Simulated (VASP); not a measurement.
# MoWSe4 in VASP: further runs

Runs on MoWSe4. Level: PBEsol+U. Tasks: single point.

Program: VASP 6.6.1. These are calculated values, not measurements. Logs are shortened: lines on timing, memory, paths and dates and some standing lists are left out, and cuts for length are marked.

## (1) The cell of the first run

The cell holds a slab with vacuum, 6 atoms: a = 3.319 Å, b = 3.319 Å, c = 22.767 Å, α = 90.01°, β = 90.01°, γ = 60.01°.

## (2) Single point, PBEsol+U, collinear spin

INCAR

```
PREC = Accurate
ENCUT = 520
EDIFF = 1E-7
ISMEAR = 0
SIGMA = 0.05
LREAL = False
LASPH = True
NELM = 150
ALGO = Normal
ISIF = 2
LWAVE = False
LCHARG = False
ISPIN = 2
MAGMOM = 1.81 -0.17 0 0 -0.17 0
LORBIT = 11
LMAXMIX = 4
LDAU = True
LDAUTYPE = 1
LDAUL = 2 -1 2
LDAUU = 7 0 7
LDAUJ = 0.9 0 0.9
LDAUPRINT = 1
GGA = PS
NBANDS = 39
```

KPOINTS

```
Automatic mesh
0
Gamma
  7 7 1
```

POSCAR

```
MoWSe4
1.0
    2.8744087900     -1.6598472100      0.0000000000
    2.8744087900      1.6598472100      0.0000000000
   -0.0051069000      0.0000000000     22.7667873300
Mo Se W
1 4 1
Direct
    0.3326744100      0.3326744100      0.4512646900
    0.6660492200      0.6660492200      0.5238521500
    0.3340235000      0.3340235000      0.0776229500
    0.3340930400      0.3340930400      0.2236593100
    0.6659352700      0.6659352700      0.3785826000
    0.6674658200      0.6674658200      0.1506223000
```

Potentials or basis: VASP PAW PBE potentials, release 64 (Mo_sv, Se, W_sv).

Launch:

```sh
$ cat potpaw_PBE.64/Mo_sv/POTCAR potpaw_PBE.64/Se/POTCAR potpaw_PBE.64/W_sv/POTCAR > POTCAR
$ mpirun -np 1 vasp_std > vasp.out
```

OUTCAR:

```text
PREC = Accurate
   ENCUT = 520
   EDIFF = 1E-7
   ISMEAR = 0
   LREAL = False
   LASPH = True
   NELM = 150
   ISIF = 2
   ISPIN = 2
   LORBIT = 11
   GGA = PS

 ion  position               nearest neighbor table
   1  0.333  0.333  0.451-   2 2.53   2 2.53   2 2.53   5 2.53   5 2.53   5 2.53
   2  0.666  0.666  0.524-   1 2.53   1 2.53   1 2.53
   3  0.334  0.334  0.078-   6 2.54   6 2.54   6 2.54
   4  0.334  0.334  0.224-   6 2.54   6 2.54   6 2.54
   5  0.666  0.666  0.379-   1 2.53   1 2.53   1 2.53
   6  0.667  0.667  0.151-   3 2.54   3 2.54   3 2.54   4 2.54   4 2.54   4 2.54

  LATTYP: Found a base centered monoclinic cell.
 ALAT       =     5.7488175800
 B/A-ratio  =     0.5774569072
 C/A-ratio  =     3.9602557545
 COS(beta)  =    -0.0002243136

  Lattice vectors:

 A1 = (   2.8744087900,  -1.6598472100,   0.0000000000)
 A2 = (   2.8744087900,   1.6598472100,   0.0000000000)
 A3 = (  -0.0051069000,   0.0000000000,  22.7667873300)

Analysis of symmetry for initial positions (statically):
=====================================================================
 Subroutine PRICEL returns:
 Original cell was already a primitive cell.

 Routine SETGRP: Setting up the symmetry group for a
 base centered monoclinic supercell.

 Subroutine GETGRP returns: Found  2 space group operations
 (whereof  2 operations were pure point group operations)
 out of a pool of  4 trial point group operations.

The static configuration has the point symmetry C_1h.

Analysis of symmetry for dynamics (positions and initial velocities):
=====================================================================
 Subroutine PRICEL returns:
 Original cell was already a primitive cell.

 Routine SETGRP: Setting up the symmetry group for a
 base centered monoclinic supercell.

 Subroutine GETGRP returns: Found  2 space group operations
 (whereof  2 operations were pure point group operations)
 out of a pool of  4 trial point group operations.

The dynamic configuration has the point symmetry C_1h.

Analysis of structural, dynamic, and magnetic symmetry:
=====================================================================
 Subroutine PRICEL returns:
 Original cell was already a primitive cell.

 Routine SETGRP: Setting up the symmetry group for a
 base centered monoclinic supercell.
[... 213 lines left out ...]
  o =  0.3507  v =  0.0000  0.0000 -1.0000  0.0000  0.0023  0.0000  0.0000  0.0000  0.0000  0.0000      0.0000  0.0000  0.0000  0.0000  0.0000  0.0000  0.0000  0.0000  0.0000  0.0000

 number of electron      51.9999999 magnetization       0.0000229

 Free energy of the ion-electron system (eV)
  ---------------------------------------------------
  ext. energy  EPLUGINS =         0.00000000
  ---------------------------------------------------
  free energy    TOTEN  =       -30.77891633 eV

  energy without entropy =      -30.77891633  energy(sigma->0) =      -30.77891633

 E-fermi :   1.4114     XC(G=0):  -6.6060

 val. band max:        1.1427155806   @ k =   0.0000   0.0000   0.0000
 cond. band min:       2.5257268136   @ k =  -0.2857   0.2857   0.0000
 fundamental gap:      1.3830112329
 Fermi energy:         1.4114379754

 spin component 1

 k-point     1 :       0.0000    0.0000    0.0000
  band No.  band energies     occupation
      1     -73.8616      1.00000
      2     -60.4703      1.00000
      3     -38.0144      1.00000
      4     -37.9403      1.00000
      5     -37.9398      1.00000
      6     -34.6028      1.00000
[... 645 lines left out ...]
     37       8.7257      0.00000
     38       8.9907      0.00000
 Fermi energy:         1.4114379754

 spin component 2

 k-point     1 :       0.0000    0.0000    0.0000
  band No.  band energies     occupation
      1     -73.8616      1.00000
      2     -60.4703      1.00000
      3     -38.0144      1.00000
      4     -37.9403      1.00000
      5     -37.9398      1.00000
      6     -34.6026      1.00000
[... 645 lines left out ...]
     37       8.7258      0.00000
     38       8.9907      0.00000
 [bands above 38 left out]

------------------------ aborting loop because EDIFF is reached ----------------------------------------

  FORCE on cell =-STRESS in cart. coord.  units (eV):
  Direction    XX          YY          ZZ          XY          YZ          ZX
  --------------------------------------------------------------------------------------
  -------------------------------------------------------------------------------------
  Total       -0.0255930     -0.0414689      2.4082722      0.0000000      0.0000000      0.0085343
  in kB       -0.1887484     -0.3058336     17.7610141      0.0000000      0.0000000      0.0629404
  external PRESSURE =       5.7554774 kB  Pullay stress =       0.0000000 kB

 VOLUME and BASIS-vectors are now :
 -----------------------------------------------------------------------------
  energy-cutoff  :      520.00
  volume of cell :      217.24
      direct lattice vectors                 reciprocal lattice vectors
     2.874408790 -1.659847210  0.000000000     0.173948814 -0.301232545  0.000039019
     2.874408790  1.659847210  0.000000000     0.173948814  0.301232545  0.000039019
    -0.005106900  0.000000000 22.766787330     0.000000000  0.000000000  0.043923633

 POSITION                                       TOTAL-FORCE (eV/Angst)
 -----------------------------------------------------------------------------------
      1.91018      0.00000     10.27385        -0.002442      0.000000     -0.016086
      3.82632      0.00000     11.92643         0.001655      0.000000      0.309984
      1.91984      0.00000      1.76723         0.001689      0.000000     -0.466114
      1.91950      0.00000      5.09200         0.004404      0.000000      0.502109
      3.82641      0.00000      8.61911         0.001276      0.000000     -0.329810
      3.83637      0.00000      3.42919        -0.006583      0.000000     -0.000083
 -----------------------------------------------------------------------------------
    total drift:                               -0.000029      0.000000      0.000149

  FREE ENERGIE OF THE ION-ELECTRON SYSTEM (eV)
  ---------------------------------------------------
  free  energy   TOTEN  =       -30.7789163321 eV

  energy  without entropy=      -30.7789163321  energy(sigma->0) =      -30.77891633

 total charge

# of ion       s       p       d       tot
------------------------------------------
    1        2.287   6.194   3.795  12.276
    2        1.477   2.340   0.063   3.880
    3        1.474   2.368   0.070   3.911
    4        1.475   2.363   0.070   3.908
    5        1.478   2.335   0.063   3.876
    6        2.333   6.296   3.192  11.822
--------------------------------------------------
tot         10.524  21.897   7.253  39.674

 magnetization (x)

# of ion       s       p       d       tot
------------------------------------------
    1        0.000  -0.000  -0.000  -0.000
    2        0.000   0.000  -0.000   0.000
    3       -0.000  -0.000  -0.000  -0.000
    4       -0.000  -0.000  -0.000  -0.000
    5        0.000   0.000  -0.000   0.000
    6       -0.000  -0.000  -0.000  -0.000
--------------------------------------------------
tot          0.000   0.000  -0.000   0.000
```

Run time: 14 min. Hardware: 1 thread of Oxide Virtual Turin-like, shared host; peak memory 0.55 GiB.

What came out:

* Free energy: -30.7789 eV
* Largest force: 0.502 eV/Å
* Band gap on the k mesh: 1.38 eV (least direct gap 1.59 eV)
* Net moment: 0.00 μB per cell
* Valence electrons inside the program's atomic spheres: Mo 12.28; Se 3.88, 3.91 (each value once); W 11.82

Forces in eV/Å, atoms in the order of the input:
```
Mo  -0.002  0.000 -0.016
Se   0.002  0.000  0.310
Se   0.002  0.000 -0.466
Se   0.004  0.000  0.502
Se   0.001  0.000 -0.330
W   -0.007  0.000  0.000
```

Eigenvalues of the final occupation matrices:
| site | spin | trace | eigenvalues |
| --- | --- | --- | --- |
| site 1 d | 1 | 1.92 | 0.37 0.37 0.38 0.38 0.41 |
| site 1 d | 2 | 1.92 | 0.37 0.37 0.38 0.38 0.41 |
| site 6 d | 1 | 1.62 | 0.31 0.31 0.32 0.32 0.35 |
| site 6 d | 2 | 1.62 | 0.31 0.31 0.32 0.32 0.35 |

Caveat: the PAW data sets were made with another functional, which shifts forces and pressure a little; spin-orbit coupling is left out, which moves the levels of the heavy elements.

## (3) Single point, PBEsol+U, collinear spin

INCAR

```
ALGO     = Normal         # electronic algorithm
EDIFF    = 1E-6           # SCF threshold, eV
ENCUT    = 520            # plane-wave cutoff, eV
GGA      = PS             # functional
ISIF     = 2              # what is computed and relaxed
ISMEAR   = 0              # smearing method
ISPIN    = 2              # spin polarisation
LASPH    = True           # aspherical terms in the spheres
LCHARG   = False          # write CHGCAR
LDAU     = True           # DFT+U
LDAUJ    = 0.9 0 0.9    
LDAUL    = 2 -1 2         # shell
LDAUPRINT= 1            
LDAUTYPE = 1            
LDAUU    = 7 0 7          # U, eV
LMAXMIX  = 4              # l up to which the mixer works
LORBIT   = 11             # projections on sites
LREAL    = False          # projectors in reciprocal space
LWAVE    = False          # write WAVECAR
MAGMOM   = 2.11 -0.09 -0.13 -0.14 -0.1 1.72 # initial moments
NBANDS   = 39             # bands
NELM     = 150            # most SCF steps
NUPDOWN  = 4.4            # fixed moment
PREC     = Accurate       # precision mode
SIGMA    = 0.05           # smearing width, eV
```

KPOINTS

```
k-points
0
Gamma
  7 7 1
```

POSCAR is that of step 2.

Potentials or basis: VASP PAW PBE potentials, release 64 (Mo_sv, Se, W_sv).

Launch:

```sh
$ cat potpaw_PBE.64/Mo_sv/POTCAR potpaw_PBE.64/Se/POTCAR potpaw_PBE.64/W_sv/POTCAR > POTCAR
$ mpirun -np 1 vasp_std > vasp.out
```

OUTCAR:

```text
EDIFF = 1E-6
   ENCUT = 520
   GGA = PS
   ISIF = 2
   ISMEAR = 0
   ISPIN = 2
   LASPH = True
   LORBIT = 11
   LREAL = False
   NELM = 150
   NUPDOWN = 4.4
   PREC = Accurate

 ion  position               nearest neighbor table
   1  0.333  0.333  0.451-   2 2.53   2 2.53   2 2.53   5 2.53   5 2.53   5 2.53
   2  0.666  0.666  0.524-   1 2.53   1 2.53   1 2.53
   3  0.334  0.334  0.078-   6 2.54   6 2.54   6 2.54
   4  0.334  0.334  0.224-   6 2.54   6 2.54   6 2.54
   5  0.666  0.666  0.379-   1 2.53   1 2.53   1 2.53
   6  0.667  0.667  0.151-   3 2.54   3 2.54   3 2.54   4 2.54   4 2.54   4 2.54

  LATTYP: Found a base centered monoclinic cell.
 ALAT       =     5.7488175800
 B/A-ratio  =     0.5774569072
 C/A-ratio  =     3.9602557545
 COS(beta)  =    -0.0002243136

  Lattice vectors:

 A1 = (   2.8744087900,  -1.6598472100,   0.0000000000)
[... 1591 lines left out ...]
  -------------------------------------------------------------------------------------
  Total       12.5184596     12.5468465      8.8487404      0.0000000      0.0000000      0.0061897
  in kB       92.3236748     92.5330285     65.2594852      0.0000000      0.0000000      0.0456494
  external PRESSURE =      83.3720628 kB  Pullay stress =       0.0000000 kB

 VOLUME and BASIS-vectors are now :
 -----------------------------------------------------------------------------
  energy-cutoff  :      520.00
  volume of cell :      217.24
      direct lattice vectors                 reciprocal lattice vectors
     2.874408790 -1.659847210  0.000000000     0.173948814 -0.301232545  0.000039019
     2.874408790  1.659847210  0.000000000     0.173948814  0.301232545  0.000039019
    -0.005106900  0.000000000 22.766787330     0.000000000  0.000000000  0.043923633

 POSITION                                       TOTAL-FORCE (eV/Angst)
 -----------------------------------------------------------------------------------
      1.91018      0.00000     10.27385        -0.002757      0.000000      0.009768
      3.82632      0.00000     11.92643         0.001693      0.000000      1.665405
      1.91984      0.00000      1.76723         0.000801      0.000000     -1.064131
      1.91950      0.00000      5.09200         0.002867      0.000000      1.074703
      3.82641      0.00000      8.61911         0.001388      0.000000     -1.715045
      3.83637      0.00000      3.42919        -0.003991      0.000000      0.029300
 -----------------------------------------------------------------------------------
    total drift:                               -0.000032      0.000000      0.000152

  FREE ENERGIE OF THE ION-ELECTRON SYSTEM (eV)
  ---------------------------------------------------
  free  energy   TOTEN  =       -29.2009174457 eV

  energy  without entropy=      -29.1915235457  energy(sigma->0) =      -29.19622050

 total charge

# of ion       s       p       d       tot
------------------------------------------
    1        2.298   6.185   3.952  12.435
    2        1.479   2.366   0.054   3.899
    3        1.474   2.394   0.062   3.930
    4        1.478   2.380   0.063   3.922
    5        1.479   2.366   0.055   3.900
    6        2.342   6.284   3.318  11.943
--------------------------------------------------
tot         10.551  21.975   7.504  40.029

 magnetization (x)

# of ion       s       p       d       tot
------------------------------------------
    1        0.034   0.026   2.247   2.306
    2       -0.001  -0.050   0.009  -0.042
    3       -0.001  -0.052   0.010  -0.044
    4        0.001  -0.056   0.010  -0.046
    5       -0.000  -0.054   0.009  -0.045
    6        0.038   0.020   1.649   1.708
--------------------------------------------------
tot          0.070  -0.166   3.933   3.838
```

stdout:

```text
POSCAR found type information on POSCAR MoSeW
 POSCAR found :  3 types and       6 ions
 scaLAPACK will be used
 -----------------------------------------------------------------------------
|                                                                             |
|                                                                             |
|     You enforced a specific xc type in the INCAR file but a different       |
|     I HOPE YOU KNOW WHAT YOU ARE DOING!                                     |
|                                                                             |
 -----------------------------------------------------------------------------

 LDA part: xc-table for (Slater+PW92), standard interpolation
 POSCAR, INCAR and KPOINTS ok, starting setup
 FFT: planning ... GRIDC
 FFT: planning ... GRID_SOFT
 FFT: planning ... GRID
 WAVECAR not read
 entering main loop
```

Wall time 17 min (1 thread of Oxide Virtual Turin-like, shared host); peak memory 0.55 GiB.

What came out:

* Free energy: -29.2009 eV
* Largest force: 1.715 eV/Å
* Net moment: 4.40 μB per cell
* Site moments: Mo +2.31; Se -0.04, -0.05 (each value once); W +1.71 μB
* Valence electrons inside the program's atomic spheres: Mo 12.44; Se 3.90, 3.93, 3.92 (each value once); W 11.94

Forces on the atoms (eV/Å):
```
Mo  -0.003  0.000  0.010
Se   0.002  0.000  1.665
Se   0.001  0.000 -1.064
Se   0.003  0.000  1.075
Se   0.001  0.000 -1.715
W   -0.004  0.000  0.029
```

Eigenvalues of the final occupation matrices:
| site | spin | trace | eigenvalues |
| --- | --- | --- | --- |
| site 1 d | 1 | 3.13 | 0.37 0.37 0.75 0.75 0.88 |
| site 1 d | 2 | 0.87 | 0.05 0.10 0.10 0.31 0.31 |
| site 6 d | 1 | 2.52 | 0.31 0.31 0.55 0.55 0.79 |
| site 6 d | 2 | 0.85 | 0.05 0.12 0.12 0.28 0.28 |

Caveat: the moment is held away from its start; the PAW data sets were made with another functional, which shifts forces and pressure a little; spin-orbit coupling is left out, which moves the levels of the heavy elements; the total moment is fixed, so each spin has its own Fermi level.
